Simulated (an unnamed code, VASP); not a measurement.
# CuF2 (CuF2 monolayer): VASP beside the unnamed code

One calculation is typed for both programs; each brings its own data sets. How far apart do they land? The cell is taken from a series of runs on this material, whose earlier steps may have relaxed, scaled, displaced or heated it; both programs get it as it stands.

Program: the unnamed code. Level of theory: plane waves, with VASP 6.6.1 beside it; r2SCAN, DFT+U. Results are calculated unless marked as measured.

**1. The starting structure**

The cell holds 6 atoms: 2 Cu and 4 F. Its edges and angles: a = 3.733 Å, b = 7.466 Å, c = 15.000 Å, α = 90.0°, β = 90.0°, γ = 90.0°. It derives from CuF2. One layer cut from the bulk crystal, unrelaxed. Vacuum lies along c.

**2. The unnamed code: single point, r2SCAN, DFT+U**

The unnamed code runs on its default PAW (the set named soft_2) files.

A single point takes one fixed geometry, so differences don't come from the geometry; what else differs is listed under the comparison.

Contents of input.yaml:

```yaml
crystal:
  lattice:
    - [3.732798, 0.0, 0.0]
    - [0.0, 7.465596, 0.0]
    - [0.0, 0.0, 15.0]
  atoms:
    - { symbol: Cu, position: [0.0, 0.0, 0.5], spin: 1.0 }
    - { symbol: Cu, position: [0.0, 0.5, 0.5], spin: -1.0 }
    - { symbol: F, position: [0.5, 0.0, 0.5] }
    - { symbol: F, position: [0.5, 0.5, 0.5] }
    - { symbol: F, position: [0.0, 0.25, 0.5] }
    - { symbol: F, position: [0.0, 0.75, 0.5] }
magnetization:
  spin_polarized: true
kpoints:
  mp_grid: { grid: [7, 4, 1] }
hamiltonian:
  xc: r2scan
  hubbard:
    sites:
      - { species: Cu, l: d, u_eff: 3.9 }
      - { site: 0, l: d, u_eff: 3.9, starting_ns: [{ spin: up, occupation_matrix: cu1_major }, { spin: down, occupation_matrix: cu1_minor }] }
      - { site: 1, l: d, u_eff: 3.9, starting_ns: [{ spin: up, occupation_matrix: cu1_minor }, { spin: down, occupation_matrix: cu1_major }] }
    projectors: ortho-atomic
    occupation_matrices:
      cu1_major:
        matrix:
          - [0.983, 0.0, 0.0, 0.0, 0.0]
          - [0.0, 0.994, 0.0, 0.0, 0.0]
          - [0.0, 0.0, 0.994, 0.0, 0.0]
          - [0.0, 0.0, 0.0, 0.99, 0.0]
          - [0.0, 0.0, 0.0, 0.0, 0.993]
      cu1_minor:
        matrix:
          - [0.98, 0.0, 0.0, 0.0, 0.0]
          - [0.0, 0.995, 0.0, 0.0, 0.0]
          - [0.0, 0.0, 0.995, 0.0, 0.0]
          - [0.0, 0.0, 0.0, 0.201, 0.0]
          - [0.0, 0.0, 0.0, 0.0, 0.993]
scf:
  occupations: { method: fermi_dirac, width: 0.03 }
output:
  eigenvalues: true
  write_density: true
  write_potential: true
  elf: true
  volumetric_format: npy
```

Started as:

```bash
$ dft run input.yaml --threads 4 --pin off --max-ram 8192MiB --backend cpu --events-out ev --progress --plain --runs-dir out
```

Numbers of over 12 decimals in the logs are rounded to 6 here.

Log:

```text
Engine: dft, aarch64-unknown-linux-gnu
Pseudopotentials: kind: paw
Pseudopotential: Cu, paw, valence charge 19, recommended cutoff 500 eV (meta_gga), Cu.paw
Pseudopotential: F, paw, valence charge 7, recommended cutoff 500 eV (meta_gga), F.paw
Functional definition: r2SCAN
  parameter k0 = 0.174
  parameter k1 = 0.065
  parameter a1 = 4.9479
  exchange = r2scan_x(k0 = k0, k1 = k1, a1 = a1)
  correlation = r2scan_c
Crystal: 6 atoms, lattice volume = 418.013 Å³
Basis set: ecut = 500 eV, 10673 PW (Γ), exchange–correlation on 120×240×480 points (64 copies of the dense FFT grid, shifted against one another)
Bands: 41, of which v1, the nominal top of the filled ones, is band 33 counted from 1 (32 counted from 0)
Symmetry: 8 space group operations
Space group: Pmmm (ITA 47), of the structure as read, at distance tolerance 7.5e-5 Å
Magnetic group: BNS 47.254 (UNI 352), of the structure as read, at distance tolerance 7.5e-5 Å
k-points: 12 of 28
Non-local potential: Cu, projectors of the file, l = 0: 3, l = 1: 2, l = 2: 3, l = 3: 1
Non-local potential: F, projectors of the file, l = 0: 2, l = 1: 2, l = 2: 1
PAW form: soft (Blöchl's): semilocal exchange-correlation on the pseudo side does not see the compensation charge
PAW frozen core: Cu, regenerated for the run's functional (the file was generated under x = pbe(κ = 0.804, μ = 0.219515), c = pbe(β = 0.066725))
PAW frozen core: F, regenerated for the run's functional (the file was generated under x = pbe(κ = 0.804, μ = 0.219515), c = pbe(β = 0.066725))
PAW one-centre angular grid: Cu, 590 points (default); XC on 160 Gauss nodes
PAW one-centre angular grid: F, 302 points (default); XC on 160 Gauss nodes
Initial density: superposition of atomic densities (neutral atoms: chi_scale 0, normalization atom)
Starting moments: Σ|m| = 2 μB on 2 of 6 sites
Starting magnetic order: antiferromagnet; a translation exchanges its spin sublattices: spin-degenerate at every k-point
Initial wavefunctions: pseudopotential atomic-orbital guess
Functional: x = r2scan, c = r2scan; τ floored in thin density (d = 2e-4 eV/Å³)
SCF iter   1: F=—  HF=-16504.439490 eV  |F-HF|=—  |Δ(HF+E_count)|=         —  Δρ=4.21e-2 (↑4.21e-2 ↓4.21e-2)  dr2=2.33e1  dr2_τ=2.35e-1  dr2_m=5.15e-1  M=0.000 μB ∫|m|=2.089 μB  β_m=1.00  ethr=3.10e-3  ⟨swp⟩=6.2  Hψ=1967  notcnv=0
preconditioner: auto → Resta (q_TF=auto, 2.006 Å⁻¹)  ε∞=2.1  [insulator: Δε(μ)=2.786 eV  Ē_g=11.205 eV  σ=0.030 eV  W_gap=1.00  n_scr=58 (ndim 8)  ℏωp=11.8 eV  f_vac=0.768  D(μ)=0.00/eV (n_scr^D=0)  ε∞_Penn≈2.1  vacuum switching on, ρ_ref=9.1e-3 e/Å³]
spin=Collinear: Resta preconditioning applied to the charge; magnetization (m = ρ↑ − ρ↓) channel mixes plain (no charge-response kernel on spin).
SCF iter   2: F=—  HF=-16498.722865 eV  |F-HF|=—  |Δ(HF+E_count)|=    5.72e0  Δρ=1.34e-2 (↑1.34e-2 ↓1.34e-2)  dr2=2.84e0  dr2_τ=3.61e-2  dr2_m=1.94e-2  M=0.000 μB ∫|m|=2.040 μB  β_m=0.30  ethr=3.10e-3  ⟨swp⟩=3.1  Hψ=1119  notcnv=0  defer=29  κ⁻¹=1.0e0(r=1)
SCF iter   3: F=—  HF=-16498.301354 eV  |F-HF|=—  |Δ(HF+E_count)|=   4.22e-1  Δρ=8.80e-3 (↑8.80e-3 ↓8.80e-3)  dr2=6.02e-1  dr2_τ=1.38e-2  dr2_m=3.02e-2  M=0.000 μB ∫|m|=1.996 μB  β_m=0.30  ethr=3.10e-3  ⟨swp⟩=2.2  Hψ=897  notcnv=0  defer=27  κ⁻¹=2.2e-2(r=2)
SCF iter   4: F=—  HF=-16498.370846 eV  |F-HF|=—  |Δ(HF+E_count)|=   6.95e-2  Δρ=4.98e-3 (↑4.98e-3 ↓4.98e-3)  dr2=1.44e-1  dr2_τ=4.51e-3  dr2_m=2.04e-2  M=0.000 μB ∫|m|=1.988 μB  β_m=0.30  ethr=9.13e-4  ⟨swp⟩=3.0  Hψ=1004  notcnv=0  defer=27  κ⁻¹=5.5e-3(r=3)
SCF iter   5: F=—  HF=-16498.466347 eV  |F-HF|=—  |Δ(HF+E_count)|=   9.55e-2  Δρ=2.13e-3 (↑2.13e-3 ↓2.13e-3)  dr2=7.50e-3  dr2_τ=4.08e-4  dr2_m=1.45e-2  M=0.000 μB ∫|m|=1.979 μB  β_m=0.30  ethr=2.19e-4  ⟨swp⟩=2.8  Hψ=849  notcnv=0  defer=27  κ⁻¹=7.5e-6(r=4)
SCF iter   6: F=—  HF=-16498.517896 eV  |F-HF|=—  |Δ(HF+E_count)|=   5.15e-2  Δρ=1.43e-3 (↑1.43e-3 ↓1.43e-3)  dr2=3.33e-3  dr2_τ=1.53e-4  dr2_m=6.75e-3  M=0.000 μB ∫|m|=1.984 μB  β_m=1.00  ethr=1.14e-5  ⟨swp⟩=3.3  Hψ=1080  notcnv=0  defer=25  κ⁻¹=3.0e-6(r=5)
SCF iter   7: F=—  HF=-16498.545849 eV  |F-HF|=—  |Δ(HF+E_count)|=   2.80e-2  Δρ=2.72e-4 (↑2.72e-4 ↓2.72e-4)  dr2=3.19e-4  dr2_τ=2.36e-5  dr2_m=1.46e-4  M=0.000 μB ∫|m|=1.990 μB  β_m=0.30  ethr=5.05e-6  ⟨swp⟩=2.0  Hψ=944  notcnv=0  defer=25  κ⁻¹=1.5e-7(r=6)
SCF iter   8: F=—  HF=-16498.556604 eV  |F-HF|=—  |Δ(HF+E_count)|=   1.08e-2  Δρ=1.97e-4 (↑1.97e-4 ↓1.97e-4)  dr2=1.20e-4  dr2_τ=3.85e-6  dr2_m=9.59e-5  M=0.000 μB ∫|m|=1.991 μB  β_m=0.30  ethr=4.83e-7  ⟨swp⟩=2.0  Hψ=934  notcnv=0  defer=25
Mixer restart at iter 8: flushing history
spin-set hold released at iteration 8 (site moments contracting): the magnetisation degrees of freedom join the quasi-Newton model from the next iteration; the mixer history was flushed
SCF iter   9: F=—  HF=-16498.561985 eV  |F-HF|=—  |Δ(HF+E_count)|=   5.38e-3  Δρ=1.56e-4 (↑1.56e-4 ↓1.56e-4)  dr2=5.34e-5  dr2_τ=2.59e-6  dr2_m=7.01e-5  M=0.000 μB ∫|m|=1.991 μB  β_m=0.30  ethr=1.81e-7  ⟨swp⟩=2.0  Hψ=934  notcnv=0  defer=25  κ⁻¹=1.0e0(r=1)
SCF iter  10: F=—  HF=-16498.567523 eV  |F-HF|=—  |Δ(HF+E_count)|=   5.54e-3  Δρ=9.21e-5 (↑9.21e-5 ↓9.21e-5)  dr2=1.99e-5  dr2_τ=9.30e-7  dr2_m=2.32e-5  M=0.000 μB ∫|m|=1.991 μB  β_m=0.30  ethr=8.09e-8  ⟨swp⟩=3.0  Hψ=1015  notcnv=0  defer=25  κ⁻¹=3.9e-2(r=2)
SCF iter  11: F=—  HF=-16498.567819 eV  |F-HF|=—  |Δ(HF+E_count)|=   2.97e-4  Δρ=6.78e-5 (↑6.78e-5 ↓6.78e-5)  dr2=1.05e-5  dr2_τ=5.08e-7  dr2_m=1.22e-5  M=0.000 μB ∫|m|=1.992 μB  β_m=0.30  ethr=3.02e-8  ⟨swp⟩=2.0  Hψ=870  notcnv=0  defer=25  κ⁻¹=1.6e-2(r=3)
SCF iter  12: F=—  HF=-16498.567868 eV  |F-HF|=—  |Δ(HF+E_count)|=   4.89e-5  Δρ=2.17e-5 (↑2.17e-5 ↓2.17e-5)  dr2=1.41e-6  dr2_τ=3.02e-8  dr2_m=8.56e-7  M=0.000 μB ∫|m|=1.992 μB  β_m=0.30  ethr=1.59e-8  ⟨swp⟩=2.5  Hψ=874  notcnv=0  defer=25  κ⁻¹=4.1e-4(r=4)
SCF iter  13: F=—  HF=-16498.567879 eV  |F-HF|=—  |Δ(HF+E_count)|=   1.06e-5  Δρ=1.80e-5 (↑1.80e-5 ↓1.80e-5)  dr2=8.98e-7  dr2_τ=1.95e-8  dr2_m=5.92e-7  M=0.000 μB ∫|m|=1.992 μB  β_m=0.30  ethr=2.14e-9  ⟨swp⟩=2.0  Hψ=787  notcnv=0  defer=25  κ⁻¹=3.7e-4(r=5)
SCF iter  14: F=—  HF=-16498.567890 eV  |F-HF|=—  |Δ(HF+E_count)|=   1.15e-5  Δρ=7.73e-6 (↑7.73e-6 ↓7.73e-6)  dr2=1.39e-7  dr2_τ=7.72e-9  dr2_m=1.26e-7  M=0.000 μB ∫|m|=1.992 μB  β_m=0.30  ethr=1.36e-9  ⟨swp⟩=2.0  Hψ=863  notcnv=0  defer=25  κ⁻¹=9.2e-5(r=6)
SCF iter  15: F=—  HF=-16498.567891 eV  |F-HF|=—  |Δ(HF+E_count)|=   7.37e-7  Δρ=6.03e-6 (↑6.03e-6 ↓6.03e-6)  dr2=1.20e-7  dr2_τ=3.46e-9  dr2_m=6.68e-8  M=0.000 μB ∫|m|=1.992 μB  β_m=0.30  ethr=1.52e-10  ⟨swp⟩=10.8  Hψ=2009  notcnv=0  κ⁻¹=1.7e-5(r=7)
SCF iter  16: F=—  HF=-16498.567892 eV  |F-HF|=—  |Δ(HF+E_count)|=   3.98e-7  Δρ=3.78e-6 (↑3.78e-6 ↓3.78e-6)  dr2=5.03e-8  dr2_τ=1.67e-9  dr2_m=2.82e-8  M=0.000 μB ∫|m|=1.992 μB  β_m=0.30  ethr=1.52e-10  ⟨swp⟩=3.8  Hψ=1421  notcnv=0  κ⁻¹=1.5e-5(r=8)
SCF iter  17: F=-16498.567892 eV  HF=-16498.567892 eV  |F-HF|=3.68e-8  |Δ(HF+E_count)|=   2.36e-7  Δρ=1.00e-6 (↑1.00e-6 ↓1.00e-6)  dr2=2.48e-9  dr2_τ=9.19e-11  dr2_m=3.11e-9  M=0.000 μB ∫|m|=1.991 μB  ethr=7.62e-11  ⟨swp⟩=6.1  Hψ=1544  notcnv=0
SCF 1 converged in 17 iterations: F = -16498.567892 eV  dr2 = 2.48e-9
  greatest PAW one-centre occupation: 1.000 electrons in one spin orbital (limit 2), on the Cu atom at site 1 (counted from 0), in its partial waves of l = 0
WARN: The output density's exchange-correlation potential varies sharply where the density is thin. Do not read a vacuum level from v_tot or v_xc, or from such a field of the output density. On a cell that repeats whose density bears no net charge and no dipole along the vacuum's axis use v_es (v_loc + v_h of the components); under efield.dipole_correction with no amplitude use v_es + v_field, which holds any externa [...]
this state was not tested for a lower state beside it, because the mixer in use, unlike msr1, does not test its closes by its own steps (another_mixer; see scf.mixing.algorithm and scf.lower_state_search)
SCF converged after 17 iterations
Magnetization: 0.0000 μB (33.0000 up, 33.0000 down)
Absolute magnetization: 1.9575 μB (∫|ρ↑−ρ↓|, with the PAW one-centre terms)
Spin contamination: 0.9554 ħ² per cell (⟨S²⟩ above its minimum at these occupations)
Per-site moments (μB) at R_I (Å): [(0.800175, 0.769890), (-0.800175, 0.769890), (0.072202, 0.769890), (-0.072202, 0.769890), (-1.3123042329595058e-17, 0.769890), (1.0176965178369559e-16, 0.769890)]
Free energy (F): -16498.567892 eV
Harris-Foulkes:  -16498.567892 eV  (|F-HF|=3.68e-8)
Internal energy: -16498.567892 eV  (E = F + TS)
E sigma→0 (E₀):  -16498.567892 eV
Fermi energy:    -4.307460 eV
--- Per-component energies (eV) ---
  E_band       = -1984.023588
  E_kinetic    = 1416.667986
  E_local      = -41789.908755  (includes V_loc(G=0)·N_el)
  E_nonlocal   = 1074.875142
  E_hartree    = 19617.475719
  E_xc         = -478.387343
  E_vxc        = -704.325689  (∫ρ·V_xc dr)
  E_hubbard    = 0.999699  (on-site DFT+U / exact-exchange correction)
  E_vhub       = -33.622020  (the Hubbard potential's part of the band-sum identity)
  E_paw        = -4156.350969  (= ΣΔE_a)
  E_vpaw       = -1233.795034  (= ΣTr[D̂ρ^β])
  E_aug_tail   = 0.004131  (compensation charges beyond the density's cutoff)
  E_vtau       = 51.122445  (kinetic-family band-sum trace: ∫τ·v_τ [+ j·A + Jᵃ·Aᵃ] dr)
  E_ewald      = 7816.784281
  E_core_change = -0.727782  (= ΣΔE_core)
  E_smearing   = -0.000000  (= −TS)
  E_closure    = 0.000000  (closes the sum)
  Σ components = -16498.567892   (vs F -16498.567892, Δ=0.00e0)
--- Specified on-site occupations, and those of the state reported ---
  electrons in the specified blocks: 18.2360 specified, 18.2674 found
  site 0 (l=d) ↓: largest change of an orbital's occupation 0.0230; electrons 4.1640 specified, 4.1834 found; spectral distance 0.0187
  site 1 (l=d) ↑: largest change of an orbital's occupation 0.0230; electrons 4.1640 specified, 4.1834 found; spectral distance 0.0187
  site 0 (l=d) ↑: largest change of an orbital's occupation 0.0038; electrons 4.9540 specified, 4.9502 found; spectral distance 0.0037
  site 1 (l=d) ↓: largest change of an orbital's occupation 0.0038; electrons 4.9540 specified, 4.9502 found; spectral distance 0.0037
--- Band table (eV; the first three rows and the last of 24) ---
  k-point 0 ↑: bands = [... 29 lower, -6.9229, -6.9119, -6.4847, -6.4115, -2.8830, -0.0210, 1.6982, 2.1466, ... 4 higher]
  k-point 1 ↑: bands = [... 29 lower, -6.9517, -6.8545, -6.5452, -6.5232, -2.8614, 0.2518, 1.8308, 2.0192, ... 4 higher]
  k-point 2 ↑: bands = [... 29 lower, -6.8933, -6.7343, -6.6982, -6.6936, -2.8409, 0.9503, 1.0493, 2.2079, ... 4 higher]
  k-point 11 ↓: bands = [... 29 lower, -6.4967, -6.4385, -6.2765, -5.7289, -1.5878, 3.0410, 3.1636, 3.2850, ... 4 higher]
Occupation matrices written to <dir>
```

The job ended after 21 s (4 threads of Arm Neoverse V2, shared host; peak memory 2.1 GiB).

(Continued in part 2 of 2.)

[Lines on the potential files, build, host, timing and source positions are cut from VASP's logs without a mark.]

[Logs are printed without paths, hosts, clocks, repeated set-up lines and the standing remarks that a program may print on its own settings, such as how far it seeks lower states.]

[Hosts, paths, dates, database ids (printed as entryN), source tags and the programs' standing remarks are cut or masked in the printed files.]

[VASP runs that did not converge can be left out without a line of their own.]
